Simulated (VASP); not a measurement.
## A VASP study of Fe5SiB2 (rev-vdW-DF2): structure first, properties next

What structure and properties does rev-vdW-DF2 give Fe5SiB2, and how near are they to the measured ones? The steps: full relaxation (rev-vdW-DF2), second relaxation, single point with fields (rev-vdW-DF2), bands along the symmetry lines (rev-vdW-DF2), total and projected DOS (rev-vdW-DF2), field gradients at the nuclei (rev-vdW-DF2) and independent-particle dielectric function (rev-vdW-DF2). The start is a computed cell from the Materials Project.

Calculated with VASP 6.6.1; rev-vdW-DF2, spin-polarised from a ferromagnetic start; plane waves and PAW (Fe, Si, B).

Experimental background.

For Fe5SiB2, tetragonal Cr5B3 type (solid-state reacted polycrystal, 20 K), “Magnetic and structural properties of ferromagnetic Fe5PB2 and Fe5SiB2 and effects of Co and Mn substitutions” (2015, arxiv:1509.02544) gives, by powder XRD, Rietveld: lattice constant a (a at 20 K) 5.5412 ± 0.0001 Å [below the spin reorientation near 170 K]; lattice constant c (c at 20 K) 10.339 ± 0.0002 Å [below the spin reorientation near 170 K; c shows negative thermal expansion].

## Step 1: The starting structure

Before any relaxation, the start is as follows. The structure is tetragonal, space group I4/mcm (No. 140). The conventional cell has a = 5.510 Å, b = 5.510 Å, c = 10.280 Å, α = 90.00°, β = 90.00°, γ = 90.00°. Fe has 3 B at 2.14 to 2.16 Å and 2 Si at 2.36 Å nearest. Nearest to Fe lie 4 B at 2.20 Å and 8 Fe at 2.48 Å and 2 Si at 2.57 Å. Nearest to Si lie 10 Fe at 2.36 to 2.57 Å. Nearest to B lie 1 B at 1.86 Å and 8 Fe at 2.14 to 2.20 Å. Farther neighbours are not listed.

## Step 2: Full relaxation (rev-vdW-DF2)

The start need not lie at this functional's minimum. ISIF = 3 frees volume, shape and positions, and EDIFFG sets the threshold on forces and stress at which the search stops. rev-vdW-DF2 revises the exchange of vdW-DF2 for solids. LUSE_VDW switches on a nonlocal correlation term for dispersion.

File INCAR:

```
SYSTEM = Fe5SiB2
PREC = Accurate
ENCUT = 420
EDIFF = 1E-06
NELM = 100
ISMEAR = 1
SIGMA = 0.2
LREAL = .FALSE.
ALGO = Normal
GGA = MK
AGGAC = 0
LUSE_VDW = .TRUE.
PARAM1 = 0.1234
PARAM2 = 0.711357
ZAB_VDW = -1.8867
LASPH = .TRUE.
NBANDS = 92
ISPIN = 2
MAGMOM = 3 3 3 3 3 3 3 3 3 3 0 0 0 0 0 0
LMAXMIX = 4
LORBIT = 11
LWAVE = .FALSE.
LCHARG = .FALSE.
KPAR = 8
IBRION = 2
NSW = 60
ISIF = 3
EDIFFG = -0.01
```

File POSCAR:

```
Fe5SiB2
1.0
   -2.7547555000      2.7547555000      5.1397690000
    2.7547555000     -2.7547555000      5.1397690000
    2.7547555000      2.7547555000     -5.1397690000
Fe Si B
10 2 4
Direct
    0.5326680000      0.0326680000      0.8377270000
    0.1949410000      0.6949410000      0.1622730000
    0.0326680000      0.1949410000      0.5000000000
    0.6949410000      0.5326680000      0.5000000000
    0.4673320000      0.9673320000      0.1622730000
    0.8050590000      0.3050590000      0.8377270000
    0.9673320000      0.8050590000      0.5000000000
    0.3050590000      0.4673320000      0.5000000000
    0.5000000000      0.5000000000      0.0000000000
    0.0000000000      0.0000000000      0.0000000000
    0.2500000000      0.2500000000      0.0000000000
    0.7500000000      0.7500000000      0.0000000000
    0.8804470000      0.3804470000      0.2608940000
    0.1195530000      0.6195530000      0.7391060000
    0.3804470000      0.1195530000      0.5000000000
    0.6195530000      0.8804470000      0.5000000000
```

File KPOINTS:

```
Automatic mesh
0
Gamma
6 6 6
0 0 0
```

The projector-augmented-wave data sets are Fe, Si and B (PBE family, release 64).

Run with:

```console
mpirun -np 8 vasp_std
```

The log of the run:

```text
[banner, memory and clock lines left out]
running    8 mpi-ranks, on    1 nodes
 distrk:  each k-point on    1 cores,    8 groups
 distr:  one band on    1 cores,    1 groups

 POSCAR found type information on POSCAR FeSiB
 POSCAR found :  3 types and      16 ions
|                                                                             |
|           W    W    AA    RRRRR   N    N  II  N    N   GGGG   !!!           |
|           W    W   A  A   R    R  NN   N  II  NN   N  G    G  !!!           |
|           W    W  A    A  R    R  N N  N  II  N N  N  G       !!!           |
|           W WW W  AAAAAA  RRRRR   N  N N  II  N  N N  G  GGG   !            |
|           WW  WW  A    A  R   R   N   NN  II  N   NN  G    G                |
|           W    W  A    A  R    R  N    N  II  N    N   GGGG   !!!           |
|                                                                             |
|     For optimal performance we recommend to set                             |
|       NCORE = 2 up to number-of-cores-per-socket                            |
|     NCORE specifies how many cores store one orbital (NPAR=cpu/NCORE).      |
|     This setting can greatly improve the performance of VASP for DFT.       |
|     The default, NCORE=1 might be grossly inefficient on modern             |
|     multi-core architectures or massively parallel machines. Do your        |
|     Unfortunately you need to use the default for GW and RPA                |
|     calculations (for HF NCORE is supported but not extensively tested      |
|     yet).                                                                   |
|                                                                             |

|                                                                             |
|               ----> ADVICE to this user running VASP <----                  |
|                                                                             |
|     You have switched on vdW-DFT.                                           |
|     This routine was written and supplied by Jiri Klimes. We recommend      |
|     that you carefully read and cite the following publications:            |
|       J. Klimes, D.R. Bowler, A. Michelides                                 |
|          J. Phys.: Cond Matt. 22 022201 (2010)                              |
|       J. Klimes, D.R. Bowler, A. Michelides                                 |
|          Phys. Rev. B. 83, 195131 (2011)                                    |
|     and references therein.                                                 |
|                                                                             |

|                                                                             |
|               ----> ADVICE to this user running VASP <----                  |
|                                                                             |
|     You enforced a specific xc type in the INCAR file but a different       |
|     [... a line on the potential file left out ...]
|     I HOPE YOU KNOW WHAT YOU ARE DOING!                                     |
|                                                                             |

 LDA part: xc-table for (Slater+PW92), standard interpolation
 POSCAR, INCAR and KPOINTS ok, starting setup
 FFT: planning ... GRIDC
 FFT: planning ... GRID_SOFT
 FFT: planning ... GRID
 WAVECAR not read
 entering main loop
       N       E                     dE             d eps       ncg     rms          rms(c)
DAV:   1     0.822986241801E+03    0.82299E+03   -0.33088E+04 11104   0.113E+03
DAV:   2    -0.212900954118E+02   -0.84428E+03   -0.76913E+03 11040   0.299E+02
DAV:   3    -0.118050591199E+03   -0.96760E+02   -0.82380E+02 11544   0.122E+02
DAV:   4    -0.122965913258E+03   -0.49153E+01   -0.48029E+01 13584   0.298E+01
DAV:   5    -0.123060539499E+03   -0.94626E-01   -0.94481E-01 13240   0.358E+00    0.522E+01
DAV:   6    -0.115071120438E+03    0.79894E+01   -0.11839E+02 14012   0.109E+02    0.435E+01
DAV:   7    -0.117706128067E+03   -0.26350E+01   -0.65334E+01 13036   0.113E+02    0.588E+01
DAV:   8    -0.100918404761E+03    0.16788E+02   -0.24826E+01 14676   0.724E+01    0.997E+00
DAV:   9    -0.101053137899E+03   -0.13473E+00   -0.35759E+00 12980   0.100E+01    0.447E+00
DAV:  10    -0.100949547897E+03    0.10359E+00   -0.27316E-01 14696   0.497E+00    0.272E+00
DAV:  11    -0.100920563133E+03    0.28985E-01   -0.74288E-02 14420   0.306E+00    0.130E+00
DAV:  12    -0.100918930269E+03    0.16329E-02   -0.20794E-02 12552   0.832E-01    0.581E-01
DAV:  13    -0.100918592308E+03    0.33796E-03   -0.27168E-03 18248   0.603E-01    0.319E-01
DAV:  14    -0.100918563525E+03    0.28783E-04   -0.83467E-04 12992   0.228E-01    0.159E-01
DAV:  15    -0.100918556327E+03    0.71983E-05   -0.14010E-04 14288   0.748E-02    0.720E-02
DAV:  16    -0.100918542832E+03    0.13495E-04   -0.30217E-05 15208   0.587E-02    0.213E-02
DAV:  17    -0.100918542200E+03    0.63161E-06   -0.57990E-06 13472   0.137E-02
   1 F= -.10091854E+03 E0= -.10091966E+03  d E =-.100919E+03  mag=    16.3510
 curvature:   0.00 expect dE= 0.000E+00 dE for cont linesearch  0.000E+00
 trial: gam= 0.00000 g(F)=  0.120E-02 g(S)=  0.174E+00 ort = 0.000E+00 (trialstep = 0.100E+01)
 search vector abs. value=  0.175E+00
 bond charge predicted
       N       E                     dE             d eps       ncg     rms          rms(c)
DAV:   1    -0.102235985408E+03   -0.13174E+01   -0.19004E+01 12008   0.343E+01    0.112E+01
DAV:   2    -0.101614384009E+03    0.62160E+00   -0.55099E+00 13024   0.260E+01    0.907E+00
DAV:   3    -0.101588140006E+03    0.26244E-01   -0.26186E+00 13236   0.208E+01    0.122E+01
DAV:   4    -0.100944887098E+03    0.64325E+00   -0.14307E+00 13084   0.155E+01    0.196E+00
DAV:   5    -0.100933147954E+03    0.11739E-01   -0.12946E-01 13436   0.209E+00    0.102E+00
DAV:   6    -0.100919599632E+03    0.13548E-01   -0.14681E-02 14784   0.109E+00    0.445E-01
DAV:   7    -0.100919264351E+03    0.33528E-03   -0.18777E-03 12468   0.230E-01    0.215E-01
DAV:   8    -0.100919275239E+03   -0.10888E-04   -0.25735E-04 17600   0.134E-01    0.106E-01
DAV:   9    -0.100919259317E+03    0.15922E-04   -0.20733E-04 12200   0.139E-01    0.301E-02
DAV:  10    -0.100919265002E+03   -0.56852E-05   -0.16742E-05 12648   0.326E-02    0.114E-02
DAV:  11    -0.100919264638E+03    0.36346E-06   -0.11917E-06  6692   0.113E-02
   2 F= -.10091926E+03 E0= -.10091993E+03  d E =-.722439E-03  mag=    15.0932
[...]
3 F= -.10096317E+03 E0= -.10096418E+03  d E =-.446239E-01  mag=    15.7132
[...]
4 F= -.10096509E+03 E0= -.10096622E+03  d E =-.192350E-02  mag=    15.6979
[...]
5 F= -.10096635E+03 E0= -.10096765E+03  d E =-.318814E-02  mag=    15.6742
[...]
6 F= -.10096756E+03 E0= -.10096886E+03  d E =-.120080E-02  mag=    15.6380
[...]
7 F= -.10096781E+03 E0= -.10096915E+03  d E =-.145761E-02  mag=    15.6050
 curvature:  -1.43 expect dE=-0.185E-03 dE for cont linesearch -0.813E-05
 ZBRENT: interpolating
 opt :   2.0875  next Energy=  -100.967820 (dE=-0.147E-02)
 bond charge predicted
       N       E                     dE             d eps       ncg     rms          rms(c)
DAV:   1    -0.100967796145E+03    0.15913E-04   -0.86889E-03 11808   0.250E-01    0.433E-02
DAV:   2    -0.100967823111E+03   -0.26967E-04   -0.13026E-04 16168   0.730E-02    0.454E-02
DAV:   3    -0.100967827194E+03   -0.40824E-05   -0.55041E-05 12692   0.101E-01    0.473E-02
DAV:   4    -0.100967818301E+03    0.88923E-05   -0.15657E-05 12624   0.543E-02    0.728E-03
DAV:   5    -0.100967817009E+03    0.12921E-05   -0.17650E-06  7196   0.840E-03    0.381E-03
DAV:   6    -0.100967816998E+03    0.11144E-07   -0.53122E-07  5756   0.520E-03
   8 F= -.10096782E+03 E0= -.10096915E+03  d E =-.146277E-02  mag=    15.6102
 curvature:  -1.49 expect dE=-0.142E-03 dE for cont linesearch -0.531E-06
 trial: gam= 0.16173 g(F)=  0.488E-04 g(S)=  0.469E-04 ort =-0.270E-04 (trialstep = 0.136E+01)
 search vector abs. value=  0.140E-03
 reached required accuracy - stopping structural energy minimisation
```

Run time: 22 min. Hardware: 8 MPI ranks of Intel Xeon 6975P-C (Granite Rapids), shared host; peak memory 10 GiB; 2.9 h of CPU time.

The logs omit lines about the potential files and the build; timing stands in the text.

[end of part 1 of 8]

[Lines on the potential files, build, host, timing and source positions are cut from VASP's logs without a mark.]

[Logs are printed without paths, hosts, clocks, repeated set-up lines and the standing remarks that a program may print on its own settings, such as how far it seeks lower states.]

[Hosts, paths, dates, database ids (printed as entryN), source tags and the programs' standing remarks are cut or masked in the printed files.]

[A measured line is paired with the nearest computed mode of its activity, which favours agreement.]

[In band tables of VASP the shares of atoms and orbitals are scaled to a sum of 1 inside the atoms' spheres.]
